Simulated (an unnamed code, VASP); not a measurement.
# Cross-check of H2CClF between VASP and the unnamed code, part 2 of 2

Wanted: the spread between two codes on one cell, functional and k mesh. The cell is taken from a series of runs on this material, whose earlier steps may have relaxed, scaled, displaced or heated it; both programs get it as it stands.

VASP 6.6.1 and the unnamed code.

So far. Step 2 (VASP: single point, HSE06): The run ends at a pressure of -0.72 GPa, with forces up to 0.57 eV/Å.

### Step 3. The unnamed code: single point, HSE06

Level of this step: the unnamed code beside VASP: Kohn-Sham DFT, plane waves, HSE06 (unnamed code).

The unnamed code runs on its default PAW (the set named soft_2) files.

The same cell, functional and mesh now go to the unnamed code, which takes its cutoff from its data sets.

File input.yaml:

```yaml
crystal:
  lattice:
    - [5.0206, 0.0, 0.0]
    - [0.0, 4.1477, 0.0]
    - [-2.1143188253, 0.0, 6.4288463713]
  atoms:
    - { symbol: H, position: [0.2853907074, 0.3914333251, 0.1553547444] }
    - { symbol: H, position: [0.7146092926, 0.8914333251, 0.8446452556] }
    - { symbol: H, position: [0.5708661695, 0.1079278767, 0.2708692269] }
    - { symbol: H, position: [0.4291338305, 0.6079278767, 0.7291307731] }
    - { symbol: C, position: [0.3461441783, 0.1407585261, 0.1942650717] }
    - { symbol: C, position: [0.6538558217, 0.6407585261, 0.8057349283] }
    - { symbol: Cl, position: [0.1665216804, 0.0025228448, 0.3683413112] }
    - { symbol: Cl, position: [0.8334783196, 0.5025228448, 0.6316586888] }
    - { symbol: F, position: [0.2645503672, 0.9578574273, 0.0149998989] }
    - { symbol: F, position: [0.7354496328, 0.4578574273, 0.9850001011] }
kpoints:
  mp_grid: { grid: [4, 4, 2] }
  band_path:
    path:
      - [0.0, 0.0, 0.0]
      - [0.0, 0.5, 0.0]
      - [0.0, 0.5, 0.5]
      - [0.0, 0.0, 0.5]
      - [-0.5, 0.0, 0.5]
      - [-0.5, 0.5, 0.5]
      - [-0.5, 0.5, 0.0]
      - [-0.5, 0.0, 0.0]
      - [-0.5, 0.45, 0.0]
    npoints: 1
hamiltonian:
  xc: hse06
scf:
  occupations: { method: fixed }
  n_extra_bands: 7
output:
  eigenvalues: true
```

The run is started by

```bash
$ dft run input.yaml --threads 3 --pin off --max-ram 92160MiB --backend cuda --devices 1 --max-vram 13GiB --events-out ev --progress --plain --runs-dir out
```

Numbers of over 12 decimals in the logs are rounded to 6 here.

Log:

```text
scf.n_extra_bands = 7 over 20 filled bands (N_el = 40.0): the run solves 27 bands
GPUs: using 1 of 1 available (devices: 1).
Engine: dft, x86_64-unknown-linux-gnu
Pseudopotentials: kind: paw
Pseudopotential: H, paw, valence charge 1, recommended cutoff 420 eV (normal), H.paw
Pseudopotential: C, paw, valence charge 4, recommended cutoff 420 eV (normal), C.paw
Pseudopotential: Cl, paw, valence charge 7, recommended cutoff 420 eV (normal), Cl.paw
Pseudopotential: F, paw, valence charge 7, recommended cutoff 420 eV (normal), F.paw
Functional definition: HSE06
  parameter a = 0.25
  parameter omega = 0.11/bohr
  exchange = pbe_x - a*pbe_x_sr(omega) + a*exact_x_sr(omega)
  correlation = pbe_c
davidson cushion auto → on  (no smearing: the cushion is to keep the highest requested band from converging to the state above it; pin scf.eigensolver.cushion to override)
device memory: the entry about to start is reckoned to put 1.1 GiB on a device that reports 34.5 GiB free (of which the cap on the GPU budget leaves the run 13.0 GiB)
GPU FFT provider: cuFFT
GPU libraries: cuBLAS 13.8.2, cuFFT 12.4.0, cuSOLVER 12.3.4
Crystal: 10 atoms, lattice volume = 133.874 Å³
Basis set: ecut = 420 eV, 2603 PW (Γ)
Bands: 27, of which v1, the nominal top of the filled ones, is band 20 counted from 1 (19 counted from 0)
Symmetry: 2 space group operations
Space group: P21 (ITA 4), of the structure as read, at distance tolerance 5.1e-5 Å
k-points: 18 of 32 (time reversal used)
Non-local potential: H, projectors of the file, l = 0: 2, l = 1: 1
Non-local potential: C, projectors of the file, l = 0: 2, l = 1: 2, l = 2: 1
Non-local potential: Cl, projectors of the file, l = 0: 2, l = 1: 2, l = 2: 2
Non-local potential: F, projectors of the file, l = 0: 2, l = 1: 2, l = 2: 1
PAW form: soft (Blöchl's): semilocal exchange-correlation on the pseudo side does not see the compensation charge
PAW frozen core: C, regenerated for the run's functional, and the local potential with it (the file was generated under x = pbe(κ = 0.804, μ = 0.219515), c = pbe(β = 0.066725))
PAW frozen core: Cl, regenerated for the run's functional, and the local potential with it (the file was generated under x = pbe(κ = 0.804, μ = 0.219515), c = pbe(β = 0.066725))
PAW frozen core: F, regenerated for the run's functional, and the local potential with it (the file was generated under x = pbe(κ = 0.804, μ = 0.219515), c = pbe(β = 0.066725))
PAW one-centre angular grid: H, 110 points (default); XC on 64 Gauss nodes
PAW one-centre angular grid: C, 110 points (default); XC on 64 Gauss nodes
PAW one-centre angular grid: Cl, 110 points (default); XC on 64 Gauss nodes
PAW one-centre angular grid: F, 110 points (default); XC on 64 Gauss nodes
Initial density: superposition of atomic densities (neutral atoms: chi_scale 0, normalization atom), corrected by the library's trained network
Initial wavefunctions: pseudopotential atomic-orbital guess
GPU buffer pool allocated for 51840 grid points (all kernels)
GPU transforms: local potential and band sums: pruned to the plane-wave sphere, on 36×27×45
Functional: x = pbe(κ = 0.804, μ = 0.219515), c = pbe(β = 0.066725), warm-up for x = pbe(κ = 0.804, μ = 0.219515) + 0.25 (exact − pbe) at short range (hse, ω = 0.207870 Å⁻¹), c = pbe(β = 0.066725); HSE06 as pw.x's `hse` composes it (authors' and Libxc's form: `xc: wpbeh`)
SCF iter   1: F=—  HF=-4341.606896 eV  |F-HF|=—  |Δ(HF+E_count)|=         —  Δρ=1.56e-3  dr2=1.07e-3  ethr=1.77e-3  ⟨swp⟩=2.0  Hψ=3610  notcnv=0
preconditioner: auto → none  [insulator: Δε(μ)=5.993 eV  Ē_g=13.159 eV  n_scr=26 (ndim 8)  ℏωp=19.3 eV  f_vac=0.108]
SCF iter   2: F=-4341.608145 eV  HF=-4341.607517 eV  |F-HF|=6.28e-4  |Δ(HF+E_count)|=   6.21e-4  Δρ=7.55e-4  dr2=2.10e-4  ethr=2.67e-6  ⟨swp⟩=4.4  Hψ=1586  notcnv=0  defer=1
SCF 1 stopped early in 2 iterations: F = -4341.608145 eV  dr2 = 2.10e-4
  greatest PAW one-centre occupation: 0.932 electrons in one spin orbital (limit 2), on the F atom at site 9 (counted from 0), in its partial waves of l = 0
device memory: the entry about to start is reckoned to put 1.6 GiB (of the 1.7 GiB reckoned in all, the device holds 0.1 GiB already) on a device that reports 34.4 GiB free (of which the cap on the GPU budget leaves the run 12.9 GiB)
GPU FFT provider: cuFFT
GPU libraries: cuBLAS 13.8.2, cuFFT 12.4.0, cuSOLVER 12.3.4
Initial density: handed on by an earlier stage of this run
Initial wavefunctions: those handed on with the density
GPU buffer pool allocated for 51840 grid points (all kernels)
GPU transforms: local potential and band sums: pruned to the plane-wave sphere, on 36×27×45
Functional: x = pbe(κ = 0.804, μ = 0.219515) + 0.25 (exact − pbe) at short range (hse, ω = 0.207870 Å⁻¹), c = pbe(β = 0.066725); HSE06 as pw.x's `hse` composes it (authors' and Libxc's form: `xc: wpbeh`)
Exchange kernel: α = 0.2500, screened, ω = 0.2079 Å⁻¹, Wigner–Seitz truncation, v(0) = 1030.8081 eV·Å³, q-mesh 4×4×2, nearest image of the exchange supercell L = 13.54 Å, pair-density grid 24×20×32, without the augmentation charges, whose exchange is taken in its separable form by FFT convolution over the k-point mesh (sized by the pseudopotential files, 32×30×45 at the most), smooth part of the exact exchange by density-matrix convolution in up to 2.72 GiB of GPU memory as planned if the GPU has room (build and FFT work areas not counted)
Frozen-core exchange: fock
SCF iter   1: F=—  HF=-4342.680269 eV  |F-HF|=—  |Δ(HF+E_count)|=         —  Δρ=6.85e-3  dr2=5.30e-2  ethr=5.24e-6  ⟨swp⟩=8.2  Hψ=2611  notcnv=0
preconditioner: auto → none  [insulator: Δε(μ)=7.771 eV  Ē_g=15.405 eV  n_scr=26 (ndim 8)  ℏωp=19.3 eV  f_vac=0.107]
SCF iter   2: F=—  HF=-4342.666014 eV  |F-HF|=—  |Δ(HF+E_count)|=   1.43e-2  Δρ=3.81e-3  dr2=8.09e-3  ethr=5.24e-6  ⟨swp⟩=4.2  Hψ=1982  notcnv=0
SCF iter   3: F=—  HF=-4342.674032 eV  |F-HF|=—  |Δ(HF+E_count)|=   8.02e-3  Δρ=1.82e-3  dr2=1.96e-3  ethr=5.24e-6  ⟨swp⟩=4.1  Hψ=1701  notcnv=0
SCF iter   4: F=—  HF=-4342.673443 eV  |F-HF|=—  |Δ(HF+E_count)|=   5.88e-4  Δρ=7.23e-4  dr2=3.37e-4  ethr=4.75e-6  ⟨swp⟩=2.0  Hψ=1080  notcnv=0
iter 5 solved again at ethr=1.29e-8 eV; its pass at ethr=6.95e-7 eV (dr2=5.15e-6 eV) is discarded
SCF iter   5: F=—  HF=-4342.673359 eV  |F-HF|=—  |Δ(HF+E_count)|=   8.47e-5  Δρ=5.86e-5  dr2=4.75e-5  ethr=1.29e-8  ⟨swp⟩=3.7  Hψ=2533  notcnv=0
SCF iter   6: F=—  HF=-4342.673747 eV  |F-HF|=—  |Δ(HF+E_count)|=   3.88e-4  Δρ=3.31e-4  dr2=1.09e-4  ethr=1.29e-8  ⟨swp⟩=6.0  Hψ=2116  notcnv=0
SCF iter   7: F=-4342.673711 eV  HF=-4342.673712 eV  |F-HF|=4.84e-7  |Δ(HF+E_count)|=   3.54e-5  Δρ=2.47e-5  dr2=1.54e-6  ethr=1.29e-8  ⟨swp⟩=4.0  Hψ=1954  notcnv=0
SCF 2 stopped early in 7 iterations: F = -4342.673711 eV  dr2 = 1.54e-6
  greatest PAW one-centre occupation: 0.935 electrons in one spin orbital (limit 2), on the F atom at site 9 (counted from 0), in its partial waves of l = 0
hybrid outer 1: dexx = +1.142e-2 eV, tail = 2.31e-5 eV
GPU FFT provider: cuFFT
GPU libraries: cuBLAS 13.8.2, cuFFT 12.4.0, cuSOLVER 12.3.4
GPU buffer pool allocated for 51840 grid points (all kernels)
GPU transforms: local potential and band sums: pruned to the plane-wave sphere, on 36×27×45
Exchange kernel: α = 0.2500, screened, ω = 0.2079 Å⁻¹, Wigner–Seitz truncation, v(0) = 1030.8081 eV·Å³, q-mesh 4×4×2, nearest image of the exchange supercell L = 13.54 Å, pair-density grid 24×20×32, without the augmentation charges, whose exchange is taken in its separable form by FFT convolution over the k-point mesh (sized by the pseudopotential files, 32×30×45 at the most), smooth part of the exact exchange by density-matrix convolution in up to 2.72 GiB of GPU memory as planned if the GPU has room (build and FFT work areas not counted)
Frozen-core exchange: fock
SCF iter   1: F=—  HF=-4342.673912 eV  |F-HF|=—  |Δ(HF+E_count)|=         —  Δρ=6.08e-5  dr2=4.78e-6  ethr=2.88e-7  ⟨swp⟩=4.2  Hψ=1342  notcnv=0
preconditioner: auto → none  [insulator: Δε(μ)=7.754 eV  Ē_g=15.366 eV  n_scr=26 (ndim 8)  ℏωp=19.3 eV  f_vac=0.118]
iter 2 solved again at ethr=2.96e-10 eV; its pass at ethr=1.13e-8 eV (dr2=1.18e-7 eV) is discarded
SCF iter   2: F=—  HF=-4342.673910 eV  |F-HF|=—  |Δ(HF+E_count)|=   1.47e-6  Δρ=1.40e-5  dr2=1.49e-7  ethr=2.96e-10  ⟨swp⟩=3.2  Hψ=2539  notcnv=0
eigensolver tolerance schedule: the retry pair's looser diagonalisation over-reported the residual by 0.14 of it (diagonalisation noise at 0.14 of the residual, at the tolerance the schedule requests for it); recorded, not acted on — ethr = c·dr2/N_el stays at c = 1.0e-1
SCF iter   3: F=-4342.673910 eV  HF=-4342.673910 eV  |F-HF|=1.56e-8  |Δ(HF+E_count)|=   3.42e-9  Δρ=4.26e-6  dr2=5.52e-8  ethr=2.60e-10  ⟨swp⟩=3.0  Hψ=1427  notcnv=0
SCF 3 converged in 3 iterations: F = -4342.673910 eV  dr2 = 5.52e-8
hybrid outer 2: dexx = +3.645e-7 eV, tail = 1.21e-7 eV, Δε = 6.04e-4 eV (about 4.63e-5 eV left of the loop's levels)
device memory: the entry about to start is reckoned to put 0.6 GiB on a device that reports 34.4 GiB free (of which the cap on the GPU budget leaves the run 13.0 GiB)
NSCF: frozen V_eff on 9 k-points, pencils in batches of 32, up to order 120
hybrid SCF converged: 2 outer / 10 inner (+2 warm-up), last move |dexx| = 3.65e-7 eV, tail = 1.21e-7 eV
Stability not checked: this state was not tested for a lower state beside it, because the functional holds exact exchange (a hybrid, or Hartree-Fock), whose exchange loop this test does not read (fock_operator; see scf.lower_state_search)
Free energy (F): -4342.673911 eV
Frozen-core exchange: fock
Harris-Foulkes:  -4342.673911 eV  (|F-HF|=1.56e-8)
Internal energy: -4342.673911 eV  (E = F + TS)
E sigma→0 (E₀):  -4342.673911 eV
Fermi energy:    -1.736854 eV
--- Per-component energies (eV) ---
  E_band       = -371.430846
  E_kinetic    = 968.502449
  E_local      = -2749.861885  (includes V_loc(G=0)·N_el)
  E_nonlocal   = 260.184512
  E_hartree    = 986.213271
  E_xc         = -404.012512
  E_vxc        = -485.997731  (∫ρ·V_xc dr)
  E_exx        = -108.467297  (= α·E_x^exact, valence–valence)
  E_paw        = -1911.067566  (= ΣΔE_a)
  E_vpaw       = -119.752832  (= ΣTr[D̂ρ^β])
  E_aug_tail   = -0.001270  (compensation charges beyond the density's cutoff)
  E_ewald      = -1383.846480
  E_core_change = -0.317132  (= ΣΔE_core)
  E_smearing   = -0.000000  (= −TS)
  E_closure    = -0.000000  (closes the sum)
  Σ components = -4342.673911   (vs F -4342.673911, Δ=9.09e-13)
--- Band table (eV; the first three rows and the last of 18) ---
  k-point 0: bands = [... 16 lower, -2.5086, -2.4944, -2.4631, -1.9617, 6.3797, 6.6500, 6.9570, 8.2939, ... 3 higher]
  k-point 1: bands = [... 16 lower, -2.6634, -2.3722, -2.3548, -1.9863, 6.4346, 6.5295, 7.1808, 7.7467, ... 3 higher]
  k-point 2: bands = [... 16 lower, -2.5821, -2.5381, -2.3377, -1.9612, 6.3283, 6.6944, 7.3737, 8.4247, ... 3 higher]
  k-point 17: bands = [... 16 lower, -2.5244, -2.5244, -1.7381, -1.7381, 6.6166, 6.6166, 7.8183, 7.8183, ... 3 higher]
```

Wall time 22 s (1 × NVIDIA H100 80GB HBM3 (shared by up to 6 runs) with 3 threads of AMD EPYC 7R13 (Zen 3), shared host); peak memory 1.3 GiB.

### Step 4. Differences

Known differences besides the potentials themselves: exact exchange at q = 0 is treated differently, which shows on coarse meshes; VASP keeps PBE cores, the unnamed code makes them for the functional; fixed occupations in the unnamed code, narrow Gaussian smearing in VASP; the cutoff is 420 eV in the unnamed code and 520 eV in VASP; VASP takes a coarser grid for exact exchange (PRECFOCK = Fast). Total energies have different zeros and are not compared.

Compared:

| quantity | unnamed code | VASP | difference |
| --- | --- | --- | --- |
| gap on the k mesh (eV) | 7.754 | 7.780 | -0.026 |

A gap on the mesh is an upper bound, since the band edges may lie between its points.

### Step 5. Results

| Quantity | Value |
| --- | --- |
| difference in gap on the k mesh (single point, HSE06) | -0.026 eV |

What this shows: The difference in gap on the k mesh is -0.026 eV (single point, HSE06), within the 0.08 eV picked in this series as the mark of a large difference. How closely two codes agree says nothing of how well the functional describes the real material.

[Lines on the potential files, build, host, timing and source positions are cut from VASP's logs without a mark.]

[Logs are printed without paths, hosts, clocks, repeated set-up lines and the standing remarks that a program may print on its own settings, such as how far it seeks lower states.]

[Hosts, paths, dates, database ids (printed as entryN), source tags and the programs' standing remarks are cut or masked in the printed files.]

[VASP runs that did not converge can be left out without a line of their own.]
